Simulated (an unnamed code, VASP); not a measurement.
# CrBr2: VASP beside the unnamed code

One calculation is typed for both programs; each brings its own data sets and cutoff. How far apart do they land? The cell is taken from a series of VASP runs on this material, whose earlier steps may have relaxed, scaled or displaced it; both programs get it as it stands.

Main program and level: unnamed code; plane waves, with VASP 6.6.1 beside it; single point at PBE, DFT+U.

## Step 1: The starting structure

It takes space group C2/m (No. 12, monoclinic). The conventional cell has a = 7.489 Å, b = 3.662 Å, c = 6.507 Å, α = 90.00°, β = 96.41°, γ = 90.00°. Cr has 6 Br at 2.55 to 3.20 Å nearest. Nearest to Br lie 3 Cr at 2.55 to 3.20 Å. Farther neighbours and most contacts between anions are not listed.

Structure file:

```xyz
6
Lattice="3.7447 -1.8311 0.0000 7.4893 3.6621 0.0000 -0.7268 0.0000 6.4659" Properties=species:S:1:pos:R:3 pbc="T T T"
Cr    0.0000    0.0000    0.0000
Cr    3.7447    1.8311    0.0000
Br    4.6669    0.0000    1.5080
Br    8.4116    1.8311    1.5080
Br    2.0956    0.0000    4.9579
Br    5.8403    1.8311    4.9579
```

## Step 2: VASP: single point, PBE, DFT+U

A single point gives forces, pressure and levels at one fixed geometry, so differences don't come from the geometry; what else differs is listed under the comparison.

Lines of VASP's logs that name or quote its potential files are left out.

The input, INCAR:

```
SYSTEM = CrBr2
PREC = Accurate
ENCUT = 350
EDIFF = 1E-06
NELM = 150
ISMEAR = -1
SIGMA = 0.05
LREAL = .FALSE.
ALGO = Normal
GGA = PE
NBANDS = 35
ISPIN = 2
MAGMOM = 3 -3 0 0 0 0
LDAU = .TRUE.
LDAUTYPE = 2
LDAUL = 2 -1
LDAUU = 3.5 0
LDAUJ = 0 0
LDAUPRINT = 1
LASPH = .TRUE.
LMAXMIX = 4
LORBIT = 11
LWAVE = .FALSE.
LCHARG = .FALSE.
KPAR = 4
AMIX = 0.2
BMIX = 1E-04
AMIX_MAG = 0.8
BMIX_MAG = 1E-04
```

The input, POSCAR:

```
CrBr2
1.0
    3.7446690000     -1.8310550000      0.0000000000
    7.4893380000      3.6621100000      0.0000000000
   -0.7268470000      0.0000000000      6.4659460000
Cr Br
2 4
Direct
    0.0000000000      0.0000000000      0.0000000000
    0.0000000000      0.5000000000      0.0000000000
    0.6457740000      0.3228870000      0.2332280000
    0.6457740000      0.8228870000      0.2332280000
    0.3542260000      0.1771130000      0.7667720000
    0.3542260000      0.6771130000      0.7667720000
```

The input, KPOINTS:

```
Automatic mesh
0
Gamma
10 5 6
0 0 0
```

PAW data sets: Cr_pv and Br (PBE family, release 64).

Launch:

```sh
$ mpirun -np 4 vasp_std
```

Numbers of over 12 decimals in the logs are rounded to 6 here.

Output:

```text
[banner, memory and clock lines left out]
running    4 mpi-ranks, on    1 nodes
 distrk:  each k-point on    1 cores,    4 groups
 distr:  one band on    1 cores,    1 groups

 POSCAR found type information on POSCAR CrBr
 POSCAR found :  2 types and       6 ions
 LDA part: xc-table for (Slater+PW92), standard interpolation
|                                                                             |
|           W    W    AA    RRRRR   N    N  II  N    N   GGGG   !!!           |
|           W    W   A  A   R    R  NN   N  II  NN   N  G    G  !!!           |
|           W    W  A    A  R    R  N N  N  II  N N  N  G       !!!           |
|           W WW W  AAAAAA  RRRRR   N  N N  II  N  N N  G  GGG   !            |
|           WW  WW  A    A  R   R   N   NN  II  N   NN  G    G                |
|           W    W  A    A  R    R  N    N  II  N    N   GGGG   !!!           |
|                                                                             |
|     Your reciprocal lattice and k-lattice belong to different lattice       |
|     classes:                                                                |
|                                                                             |
|        The reciprocal lattice is triclinic,                                 |
|        whereas your k-lattice is base-centered monoclinic.                  |
|                                                                             |
|     Results are often still useful ...                                      |
|                                                                             |

 POSCAR, INCAR and KPOINTS ok, starting setup
 FFT: planning ... GRIDC
 FFT: planning ... GRID_SOFT
 FFT: planning ... GRID
 WAVECAR not read
 entering main loop
       N       E                     dE             d eps       ncg     rms          rms(c)
DAV:   1     0.384808423960E+03    0.38481E+03   -0.21293E+04 25232   0.988E+02
DAV:   2     0.996377081036E+01   -0.37484E+03   -0.36142E+03 25219   0.291E+02
DAV:   3    -0.229476360547E+02   -0.32911E+02   -0.32538E+02 24755   0.871E+01
DAV:   4    -0.236918542354E+02   -0.74422E+00   -0.74215E+00 26391   0.135E+01
DAV:   5    -0.237148790136E+02   -0.23025E-01   -0.23019E-01 32053   0.214E+00    0.134E+01
DAV:   6    -0.263193793016E+02   -0.26045E+01   -0.75900E+00 25418   0.159E+01    0.993E+00
DAV:   7    -0.267824135590E+02   -0.46303E+00   -0.96119E-01 24521   0.523E+00    0.697E+00
DAV:   8    -0.268529796517E+02   -0.70566E-01   -0.19418E-01 26405   0.289E+00    0.422E+00
DAV:   9    -0.269151271790E+02   -0.62148E-01   -0.78202E-02 28806   0.208E+00    0.175E+00
DAV:  10    -0.269352518184E+02   -0.20125E-01   -0.24399E-02 27068   0.106E+00    0.874E-01
DAV:  11    -0.269351760188E+02    0.75800E-04   -0.58878E-03 26687   0.336E-01    0.525E-01
DAV:  12    -0.269355911591E+02   -0.41514E-03   -0.24047E-03 26329   0.249E-01    0.218E-01
DAV:  13    -0.269355136469E+02    0.77512E-04   -0.36264E-04 25582   0.140E-01    0.909E-02
DAV:  14    -0.269355461384E+02   -0.32491E-04   -0.79761E-05 25770   0.567E-02    0.251E-02
DAV:  15    -0.269355442923E+02    0.18461E-05   -0.29951E-05 24689   0.239E-02    0.140E-02
DAV:  16    -0.269355459356E+02   -0.16433E-05   -0.49771E-06 24663   0.149E-02    0.565E-03
DAV:  17    -0.269355462923E+02   -0.35671E-06   -0.49361E-07 13232   0.474E-03
   1 F= -.26935546E+02 E0= -.26935546E+02  d E =-.646353E-10  mag=     0.0000
```

From OUTCAR (step 2):

```text
ion  position               nearest neighbor table
   1  0.000  0.000  0.000-   4 2.55   3 2.55   6 2.55   5 2.55
   2  0.000  0.500  0.000-   3 2.55   4 2.55   5 2.55   6 2.55
   3  0.646  0.323  0.233-   1 2.55   2 2.55
   4  0.646  0.823  0.233-   2 2.55   1 2.55
   5  0.354  0.177  0.767-   1 2.55   2 2.55
   6  0.354  0.677  0.767-   2 2.55   1 2.55

  LATTYP: Found a triclinic cell.
 ALAT       =     6.6481130884
 B/A-ratio  =     2.7822001106
 C/A-ratio  =     1.4736493358
 COS(alpha) =     0.0023190299
 COS(beta)  =     0.5759326718
 COS(gamma) =     0.8054674296

 Subroutine GETGRP returns: Found  2 space group operations
 (whereof  2 operations were pure point group operations)

The static configuration has the point symmetry S_2 .

 Found    152 irreducible k-points:

   k-points           NKPTS =    152   k-points in BZ     NKDIM =    152   number of bands    NBANDS=     35

   dimension x,y,z NGX =    28 NGY =   54 NGZ =   40
   dimension x,y,z NGXF=    56 NGYF=  108 NGZF=   80

   ENCUT  =  350.0 eV  25.72 Ry    5.07 a.u.   6.36 12.72  9.93*2*pi/ulx,y,z

   NELECT =      52.0000    total number of electrons

 k-points in reciprocal lattice and weights: Automatic mesh
   0.00000000  0.00000000  0.00000000       0.003
   0.10000000 -0.00000000  0.00000000       0.007
   0.20000000 -0.00000000  0.00000000       0.007
   0.30000000 -0.00000000  0.00000000       0.007
   0.40000000 -0.00000000  0.00000000       0.007
   0.50000000  0.00000000  0.00000000       0.003
  -0.00000000  0.20000000  0.00000000       0.007
   0.10000000  0.20000000  0.00000000       0.007
   0.20000000  0.20000000  0.00000000       0.007
[...]
o =  0.9201  v =  0.0000  0.0000  0.0000  0.0000  0.0000  0.0318 -0.0183 -0.8567 -0.4291 -0.2838      0.0000  0.0000  0.0000  0.0000  0.0000  0.0000  0.0000  0.0000  0.0000  0.0000
  o =  0.9205  v =  0.0000  0.0000  0.0000  0.0000  0.0000 -0.1691  0.1002  0.0882  0.3972 -0.8921      0.0000  0.0000  0.0000  0.0000  0.0000  0.0000  0.0000  0.0000  0.0000  0.0000

 average (electrostatic) potential at core
       1 -73.8233       2 -73.8233       3 -63.9178       4 -63.9178       5 -63.9178
       6 -63.9178

 E-fermi :   2.0839

 spin component 1
 k-point     1 :       0.0000    0.0000    0.0000
  band No.  band energies     occupation
    ...
     22      -0.2020      1.00000
     23      -0.1979      1.00000
     24      -0.1127      1.00000
     25       0.1616      1.00000
     26       0.8685      1.00000
     27       3.6194      0.00000
     28       4.5504      0.00000
     29       5.2960      0.00000
     30       5.5321      0.00000
     31       5.7777      0.00000
    ...

 k-point     2 :       0.1000   -0.0000    0.0000
  band No.  band energies     occupation
    ...
     22      -0.2579      1.00000
     23      -0.1493      1.00000
     24       0.0423      1.00000
     25       0.1706      1.00000
     26       0.8026      1.00000
     27       3.4847      0.00000
     28       4.9202      0.00000
     29       5.4191      0.00000
     30       5.5231      0.00000
     31       5.6861      0.00000
    ...

 k-point     3 :       0.2000   -0.0000    0.0000
  band No.  band energies     occupation
    ...
     22      -0.3648      1.00000
     23      -0.1471      1.00000
     24       0.1158      1.00000
     25       0.2346      1.00000
     26       0.7097      1.00000
     27       3.3126      0.00000
     28       5.3604      0.00000
     29       5.6160      0.00000
     30       5.6655      0.00000
     31       5.7501      0.00000
    ...

 k-point     4 :       0.3000   -0.0000    0.0000
  band No.  band energies     occupation
    ...
     22      -0.6246      1.00000
     23      -0.1469      1.00000
     24       0.0858      1.00000
     25       0.1612      1.00000
     26       0.7630      1.00000
     27       3.3270      0.00000
     28       5.4516      0.00000
     29       5.5791      0.00000
     30       5.7088      0.00000
     31       5.9463      0.00000
    ...

 k-point     5 :       0.4000   -0.0000    0.0000
  band No.  band energies     occupation
    ...
     22      -0.8118      1.00000
     23      -0.2537      1.00000
     24      -0.0673      1.00000
     25       0.1341      1.00000
     26       0.8283      1.00000
     27       3.5217      0.00000
     28       5.2602      0.00000
     29       5.6011      0.00000
     30       5.6738      0.00000
     31       6.1129      0.00000
    ...

 k-point     6 :       0.5000    0.0000    0.0000
  band No.  band energies     occupation
    ...
     22      -0.6881      1.00000
     23      -0.4225      1.00000
     24      -0.1628      1.00000
     25       0.1311      1.00000
     26       0.8412      1.00000
     27       3.6542      0.00000
     28       5.0666      0.00000
     29       5.5596      0.00000
     30       5.7771      0.00000
     31       6.2485      0.00000
    ...

  Total        0.3857549      1.8449989      1.7543504     -0.0650992     -0.0220933      1.0834511
  in kB        3.4850992     16.6686262     15.8496626     -0.5881383     -0.1996021      9.7884294
  external PRESSURE =      12.0011293 kB  Pullay stress =       0.0000000 kB

  energy-cutoff  :      350.00
  volume of cell :      177.34
      direct lattice vectors                 reciprocal lattice vectors
     3.744669000 -1.831055000  0.000000000     0.133523150 -0.273066620  0.015009544
     7.489338000  3.662110000  0.000000000     0.066761575  0.136533310  0.007504772
    -0.726847000  0.000000000  6.465946000     0.000000000  0.000000000  0.154656411

 POSITION                                       TOTAL-FORCE (eV/Angst)
 -----------------------------------------------------------------------------------
      0.00000      0.00000      0.00000        -0.000000      0.000000      0.000000
      3.74467      1.83106      0.00000        -0.000000      0.000000      0.000000
      4.66690      0.00000      1.50804         0.171472     -0.003401      0.211261
      8.41157      1.83106      1.50804         0.171472     -0.003401      0.211261
      2.09559      0.00000      4.95791        -0.171472      0.003401     -0.211261
      5.84026      1.83106      4.95791        -0.171472      0.003401     -0.211261
 -----------------------------------------------------------------------------------
    total drift:                                0.000000      0.000000     -0.000000

  FREE ENERGIE OF THE ION-ELECTRON SYSTEM (eV)
  ---------------------------------------------------
  free  energy   TOTEN  =       -26.9355462923 eV

  energy  without entropy=      -26.9355462922  energy(sigma->0) =      -26.93554629

 total charge
# of ion       s       p       d       tot
------------------------------------------
    1        0.217   6.152   4.094  10.463
    2        0.217   6.152   4.094  10.463
    3        1.610   3.268   0.018   4.896
    4        1.610   3.268   0.018   4.896
    5        1.610   3.268   0.018   4.896
    6        1.610   3.268   0.018   4.896
--------------------------------------------------
tot          6.873  25.377   8.258  40.509

 magnetization (x)
# of ion       s       p       d       tot
------------------------------------------
    1        0.056   0.024   3.706   3.786
    2       -0.056  -0.024  -3.706  -3.786
    3       -0.002  -0.009  -0.001  -0.011
    4        0.002   0.009   0.001   0.011
    5        0.002   0.009   0.001   0.011
    6       -0.002  -0.009  -0.001  -0.011
--------------------------------------------------
tot          0.000   0.000   0.000   0.000

[... 1 further part left out ...]
```

The magnetic state follows from one typed start and may not be the lowest.

(Continued in part 2 of 2.)

[Lines on the potential files, build, host, timing and source positions are cut from VASP's logs without a mark.]

[Logs are printed without paths, hosts, clocks, repeated set-up lines and the standing remarks that a program may print on its own settings, such as how far it seeks lower states.]

[Hosts, paths, dates, database ids (printed as entryN), source tags and the programs' standing remarks are cut or masked in the printed files.]
